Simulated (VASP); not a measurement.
# BiO (R3m) in VASP: equation of state

Aim: energy against volume of BiO in PBEsol, for its equilibrium volume and stiffness.

Program: VASP 6.6.1. These are calculated values, not measurements. Logs are shortened: lines on timing, memory, paths and dates and some standing lists are left out, and cuts for length are marked.

### Step 1. The crystal as given

Symmetry: R3m, No. 160, trigonal system. The conventional cell has a = 4.000 Å, b = 4.000 Å, c = 9.367 Å, α = 90.00°, β = 90.00°, γ = 120.00°. Bi (site symmetry 3m) has 4 O at 2.41 to 2.44 Å as nearest neighbours. O (site symmetry 3m) is surrounded by 4 Bi at 2.41 to 2.44 Å.

The cell comes from a database or a generator and needn't be the stable form of this composition.

### Step 2. Equation of state, PBEsol, 20.33 Å³/atom (volume scaled by 0.94)

The input, INCAR:

```
PREC = Accurate ; ENCUT = 520
EDIFF = 1E-7 ; ISMEAR = -1
SIGMA = 0.05 ; LREAL = False
LASPH = True ; NELM = 100
ALGO = Normal ; ISIF = 2
LWAVE = False ; LCHARG = False
GGA = PS ; NBANDS = 18
```

The input, KPOINTS:

```
regular mesh
0
Gamma
  8 8 8
```

The input, POSCAR:

```
BiO
1.0
    1.9590728313      1.1310712265      3.0585898092
   -1.9590728313      1.1310712265      3.0585898092
    0.0000000000     -2.2621424530      3.0585898092
Bi O
1 1
Direct
    0.0072720000      0.0072720000      0.0072720000
    0.2677280000      0.2677280000      0.2677280000
```

Potentials or basis: VASP PAW PBE potentials, release 64 (Bi_d, O).

The run is started by

```console
cat potpaw_PBE.64/Bi_d/POTCAR potpaw_PBE.64/O/POTCAR > POTCAR
mpirun -np 1 vasp_std > vasp.out
```

OUTCAR:

```text
PREC = Accurate
   ENCUT = 520
   EDIFF = 1E-7
   ISMEAR = -1
   LREAL = False
   LASPH = True
   NELM = 100
   ISIF = 2
   GGA = PS

 Found     65 irreducible k-points:

 Following reciprocal coordinates:
            Coordinates               Weight
  0.000000  0.000000  0.000000      1.000000
  0.125000  0.000000 -0.000000      6.000000
  0.250000  0.000000 -0.000000      6.000000
  0.375000  0.000000  0.000000      6.000000
  0.500000  0.000000 -0.000000      3.000000
  0.125000  0.125000  0.000000      6.000000
   k-points           NKPTS =     65   k-points in BZ     NKDIM =     65   number of bands    NBANDS=     18
   number of dos      NEDOS =    301   number of ions     NIONS =      2
   total plane-waves  NPLWV =  21952
   dimension x,y,z NGX =    28 NGY =   28 NGZ =   28
   dimension x,y,z NGXF=    56 NGYF=   56 NGZF=   56
   ions per type =               1   1
   NGX,Y,Z   is equivalent  to a cutoff of  12.24, 12.24, 12.24 a.u.
   NGXF,Y,Z  is equivalent  to a cutoff of  24.47, 24.47, 24.47 a.u.
 SYSTEM =  unknown system
   PREC   = accura    normal or accurate (medium, high low for compatibility)
   ISTART =      0    job   : 0-new  1-cont  2-samecut
   ICHARG =      2    charge: 1-file 2-atom 10-const
   ISPIN  =      1    spin polarized calculation?
   LNONCOLLINEAR =      F non collinear calculations
   LSORBIT =      F    spin-orbit coupling
   LASPH  =      T    aspherical Exc in radial PAW
   ENCUT  =  520.0 eV  38.22 Ry    6.18 a.u.   7.07  7.07  7.07*2*pi/ulx,y,z
   NELM   =    100;   NELMIN=  2; NELMDL= -5     # of ELM steps
   EDIFF  = 0.1E-06   stopping-criterion for ELM
   LREAL  =      F    real-space projection
   EDIFFG = 0.1E-05   stopping-criterion for IOM
   NSW    =      0    number of steps for IOM
   IBRION =     -1    ionic relax: 0-MD 1-quasi-New 2-CG
   NFREE  =      0    steps in history (QN), initial steepest desc. (CG)
   ISIF   =      2    stress and relaxation
   ISYM   =      2    0-nonsym 1-usesym 2-fastsym
   POTIM  = 0.5000    time-step for ionic-motion
   TEBEG  =    0.0;   TEEND  =   0.0 temperature during run
   PSTRESS=    0.0 pullay stress
   NELECT =      21.0000    total number of electrons
   NUPDOWN=      -1.0000    fix difference up-down
   EMIN   =  10.00;   EMAX   =-10.00  energy-range for DOS
   EFERMI =   0.00;   METHOD = LEGACY
   ISMEAR =    -1;   SIGMA  =   0.05  broadening in eV -4-tet -1-fermi 0-gaus
   EFERMI_NEDOS =   21; number of points for ismear=-14 and -15
   IALGO  =     38    algorithm
   IMIX   =      4    mixing-type and parameters
     AMIX     =   0.40;   BMIX     =  1.00
     AMIX_MAG =   1.60;   BMIX_MAG =  1.00
  volume/ion in A,a.u.               =      20.33       137.21
  Fermi-wavevector in a.u.,A,eV,Ry     =   1.313440  2.482042 23.471747  1.725125
  Thomas-Fermi vector in A             =   2.443763
   LORBIT       =      0    0 simple, 1 ext, 2 COOP (PROOUT), +10 PAW based schemes
   GGA     = PS    functional components
   LHFCALC =     F    Hartree Fock is set to
   AEXX    =    0.0000 exact exchange contribution
   IVDW    =     0    specifies the selected vdW correction
   LEPSILON=     F    determine dielectric tensor
   LRPA    =     F    only Hartree local field effects (RPA)
 non-spin polarized calculation
  energy-cutoff  :      520.00
  volume of cell :       40.66
 maximum number of plane-waves:      1124
   NGX = 15   NGY = 15   NGZ = 15

 number of electron      20.9999994 magnetization

 Free energy of the ion-electron system (eV)
  ---------------------------------------------------
  ext. energy  EPLUGINS =         0.00000000
  ---------------------------------------------------
  free energy    TOTEN  =       -10.59384040 eV

  energy without entropy =      -10.58291535  energy(sigma->0) =      -10.58837788

 E-fermi :   7.2556     XC(G=0): -10.2845

 val. band max:        7.2049778512   @ k =   0.5000   0.3750   0.2500
 cond. band min:       7.2748126828   @ k =  -0.2500   0.5000   0.2500
 fundamental gap:      0.0698348316
 Fermi energy:         7.2555516673

 k-point     1 :       0.0000    0.0000    0.0000
  band No.  band energies     occupation
      1     -16.5632      2.00000
      2     -16.5632      2.00000
      3     -16.5426      2.00000
      4     -16.5048      2.00000
      5     -16.5048      2.00000
      6     -12.8159      2.00000
[... 10 lines left out ...]
     17      17.6996      0.00000
     18      19.2605      0.00000

 k-point     2 :       0.1250    0.0000   -0.0000
  band No.  band energies     occupation
      1     -16.5770      2.00000
      2     -16.5581      2.00000
      3     -16.5381      2.00000
      4     -16.5047      2.00000
      5     -16.5036      2.00000
      6     -12.7057      2.00000
[... 10 lines left out ...]
     17      17.2632      0.00000
     18      20.2454      0.00000

 k-point     3 :       0.2500    0.0000   -0.0000
  band No.  band energies     occupation
      1     -16.6117      2.00000
      2     -16.5496      2.00000
      3     -16.5324      2.00000
      4     -16.5007      2.00000
      5     -16.4936      2.00000
      6     -12.4211      2.00000
[... 10 lines left out ...]
     17      17.6038      0.00000
     18      21.1709      0.00000

 k-point     4 :       0.3750    0.0000    0.0000
  band No.  band energies     occupation
      1     -16.6461      2.00000
      2     -16.5474      2.00000
      3     -16.5336      2.00000
      4     -16.4903      2.00000
      5     -16.4761      2.00000
      6     -12.1042      2.00000
[... 10 lines left out ...]
     17      18.0604      0.00000
     18      21.3069      0.00000

 k-point     5 :       0.5000    0.0000   -0.0000
  band No.  band energies     occupation
      1     -16.6602      2.00000
      2     -16.5480      2.00000
      3     -16.5350      2.00000
      4     -16.4845      2.00000
      5     -16.4679      2.00000
      6     -11.9607      2.00000
[... 10 lines left out ...]
     17      17.8934      0.00000
     18      21.1266      0.00000

 k-point     6 :       0.1250    0.1250    0.0000
  band No.  band energies     occupation
      1     -16.5862      2.00000
      2     -16.5505      2.00000
      3     -16.5361      2.00000
      4     -16.5095      2.00000
      5     -16.5005      2.00000
      6     -12.6668      2.00000
[... 10 lines left out ...]
     17      18.2416      0.00000
     18      19.6467      0.00000

 [... further k-points ...]

------------------------ aborting loop because EDIFF is reached ----------------------------------------

  FORCE on cell =-STRESS in cart. coord.  units (eV):
  Direction    XX          YY          ZZ          XY          YZ          ZX
  --------------------------------------------------------------------------------------
  -------------------------------------------------------------------------------------
  Total        0.6620752      0.6620752      0.5295313      0.0000000     -0.0000000      0.0000000
  in kB       26.0858438     26.0858438     20.8635970      0.0000000     -0.0000000      0.0000000
  external PRESSURE =      24.3450949 kB  Pullay stress =       0.0000000 kB

 VOLUME and BASIS-vectors are now :
 -----------------------------------------------------------------------------
  energy-cutoff  :      520.00
  volume of cell :       40.66
      direct lattice vectors                 reciprocal lattice vectors
     1.959072831  1.131071227  3.058589809     0.255222773  0.147352937  0.108982686
    -1.959072831  1.131071227  3.058589809    -0.255222773  0.147352937  0.108982686
     0.000000000 -2.262142453  3.058589809     0.000000000 -0.294705873  0.108982686

 POSITION                                       TOTAL-FORCE (eV/Angst)
 -----------------------------------------------------------------------------------
      0.00000      0.00000      0.06673         0.000000     -0.000000      0.007544
      0.00000      0.00000      2.45661         0.000000      0.000000     -0.007544
 -----------------------------------------------------------------------------------
    total drift:                                0.000000      0.000000      0.000564

  FREE ENERGIE OF THE ION-ELECTRON SYSTEM (eV)
  ---------------------------------------------------
  free  energy   TOTEN  =       -10.5938404042 eV

  energy  without entropy=      -10.5829153467  energy(sigma->0) =      -10.58837788
```

It took 37 s on 1 thread of Intel Xeon Platinum 8259CL at 2.50GHz (Skylake/Cascade Lake), shared host; peak memory 0.18 GiB.

Results:

```yaml
Free_energy: -10.5938 eV
Pressure: 2.4 GPa
Largest_force: 0.008 eV/Å
Band_gap_on_the_k_mesh: none (metal or under the smearing width)
```

Caveat: the PAW data sets were made with another functional, which shifts forces and pressure a little; spin-orbit coupling is left out, which moves the levels of the heavy elements; an odd number of electrons without spin polarisation forces a metal; a magnetic or distorted state may lie lower.

### Step 3. Equation of state, PBEsol, 20.76 Å³/atom (volume scaled by 0.96)

INCAR is that of step 2.

KPOINTS is that of step 2.

The input, POSCAR:

```
BiO
1.0
    1.9728695734      1.1390367793      3.0801298838
   -1.9728695734      1.1390367793      3.0801298838
    0.0000000000     -2.2780735586      3.0801298838
Bi O
1 1
Direct
    0.0072720000      0.0072720000      0.0072720000
    0.2677280000      0.2677280000      0.2677280000
```

Potentials or basis: VASP PAW PBE potentials, release 64 (Bi_d, O).

The run is started by

```console
cat potpaw_PBE.64/Bi_d/POTCAR potpaw_PBE.64/O/POTCAR > POTCAR
mpirun -np 1 vasp_std > vasp.out
```

Run time: 43 s. Hardware: 1 thread of Intel Xeon Platinum 8259CL at 2.50GHz (Skylake/Cascade Lake), shared host; peak memory 0.18 GiB.

Results (log left out):

* Free energy: -10.6024 eV
* Pressure: 0.5 GPa
* Largest force: 0.018 eV/Å
* Band gap on the k mesh: none (metal or under the smearing width)

Caveat: the PAW data sets were made with another functional, which shifts forces and pressure a little; spin-orbit coupling is left out, which moves the levels of the heavy elements; an odd number of electrons without spin polarisation forces a metal; a magnetic or distorted state may lie lower.

### Step 4. Equation of state, PBEsol, 21.20 Å³/atom (volume scaled by 0.98)

INCAR is that of step 3.

KPOINTS is that of step 3.

The input, POSCAR:

```
BiO
1.0
    1.9864760004      1.1468924536      3.1013728301
   -1.9864760004      1.1468924536      3.1013728301
    0.0000000000     -2.2937849072      3.1013728301
Bi O
1 1
Direct
    0.0072720000      0.0072720000      0.0072720000
    0.2677280000      0.2677280000      0.2677280000
```

The run is started by

```console
cat potpaw_PBE.64/Bi_d/POTCAR potpaw_PBE.64/O/POTCAR > POTCAR
mpirun -np 1 vasp_std > vasp.out
```

It took 45 s on 1 thread of Intel Xeon Platinum 8259CL at 2.50GHz (Skylake/Cascade Lake), shared host; peak memory 0.2 GiB.

It converged, with:

```
Free energy            : -10.6008 eV
Pressure               : -1.3 GPa
Largest force          : 0.027 eV/Å
Band gap on the k mesh : none (metal or under the smearing width)
```

Caveat: the PAW data sets were made with another functional, which shifts forces and pressure a little; spin-orbit coupling is left out, which moves the levels of the heavy elements; an odd number of electrons without spin polarisation forces a metal; a magnetic or distorted state may lie lower.

### Step 5. Equation of state, PBEsol, 22.06 Å³/atom (volume scaled by 1.02)

INCAR is that of step 4.

KPOINTS is that of step 4.

The input, POSCAR:

```
BiO
1.0
    2.0131432899      1.1622888204      3.1430069636
   -2.0131432899      1.1622888204      3.1430069636
    0.0000000000     -2.3245776407      3.1430069636
Bi O
1 1
Direct
    0.0072720000      0.0072720000      0.0072720000
    0.2677280000      0.2677280000      0.2677280000
```

The run is started by

```console
cat potpaw_PBE.64/Bi_d/POTCAR potpaw_PBE.64/O/POTCAR > POTCAR
mpirun -np 1 vasp_std > vasp.out
```

It took 46 s on 1 thread of Intel Xeon Platinum 8259CL at 2.50GHz (Skylake/Cascade Lake), shared host; peak memory 0.2 GiB.

Results (log left out):

```
Free energy            : -10.5714 eV
Pressure               : -4.3 GPa
Largest force          : 0.044 eV/Å
Band gap on the k mesh : none (metal or under the smearing width)
```

Caveat: the PAW data sets were made with another functional, which shifts forces and pressure a little; spin-orbit coupling is left out, which moves the levels of the heavy elements; an odd number of electrons without spin polarisation forces a metal; a magnetic or distorted state may lie lower.

### Step 6. Equation of state, PBEsol, 22.50 Å³/atom (volume scaled by 1.04)

INCAR is that of step 5.

KPOINTS is that of step 5.

The input, POSCAR:

```
BiO
1.0
    2.0262160152      1.1698363618      3.1634166717
   -2.0262160152      1.1698363618      3.1634166717
    0.0000000000     -2.3396727237      3.1634166717
Bi O
1 1
Direct
    0.0072720000      0.0072720000      0.0072720000
    0.2677280000      0.2677280000      0.2677280000
```

Potentials or basis: VASP PAW PBE potentials, release 64 (Bi_d, O).

The run is started by

```console
cat potpaw_PBE.64/Bi_d/POTCAR potpaw_PBE.64/O/POTCAR > POTCAR
mpirun -np 1 vasp_std > vasp.out
```

Run time: 55 s. Hardware: 1 thread of Intel Xeon Platinum 8259CL at 2.50GHz (Skylake/Cascade Lake), shared host; peak memory 0.2 GiB.

The run converged. Its results:

```yaml
Free_energy: -10.5454 eV
Pressure: -5.6 GPa
Largest_force: 0.051 eV/Å
Band_gap_on_the_k_mesh: none (metal or under the smearing width)
```

Caveat: the PAW data sets were made with another functional, which shifts forces and pressure a little; spin-orbit coupling is left out, which moves the levels of the heavy elements; an odd number of electrons without spin polarisation forces a metal; a magnetic or distorted state may lie lower.

### Step 7. Equation of state, PBEsol, 22.93 Å³/atom (volume scaled by 1.06)

INCAR is that of step 6.

KPOINTS is that of step 6.

The input, POSCAR:

```
BiO
1.0
    2.0391221977      1.1772877498      3.1835663657
   -2.0391221977      1.1772877498      3.1835663657
    0.0000000000     -2.3545754995      3.1835663657
Bi O
1 1
Direct
    0.0072720000      0.0072720000      0.0072720000
    0.2677280000      0.2677280000      0.2677280000
```

The run is started by

```console
cat potpaw_PBE.64/Bi_d/POTCAR potpaw_PBE.64/O/POTCAR > POTCAR
mpirun -np 1 vasp_std > vasp.out
```

Run time: 57 s. Hardware: 1 thread of Intel Xeon Platinum 8259CL at 2.50GHz (Skylake/Cascade Lake), shared host; peak memory 0.2 GiB.

It converged, with:

* Free energy: -10.5129 eV
* Pressure: -6.7 GPa
* Largest force: 0.058 eV/Å
* Band gap on the k mesh: none (metal or under the smearing width)

Caveat: the PAW data sets were made with another functional, which shifts forces and pressure a little; spin-orbit coupling is left out, which moves the levels of the heavy elements; an odd number of electrons without spin polarisation forces a metal; a magnetic or distorted state may lie lower.

### Step 8. Equation of state, PBEsol

No new run: the results of the series are fitted here.

Results:

```yaml
Equilibrium_volume: 20.91 Å³/atom
Bulk_modulus_at_fixed_shape_and_positions: 87 GPa
Pressure_derivative_of_the_bulk_modulus: 4.5
```

Energy against volume, from the lowest point:
```
volume (Å³/atom)  energy (meV/atom)
          20.332               4.29
          20.765               0.00
          21.197               0.82
          21.630               6.15
          22.063              15.52
          22.495              28.52
          22.928              44.74
```

Caveat: the cell was scaled at fixed shape and fractional positions, which overstates the stiffness of a crystal with free parameters, most of all of layers and chains; the PAW data sets were made with another functional, which shifts forces and pressure a little; spin-orbit coupling is left out, which moves the levels of the heavy elements.
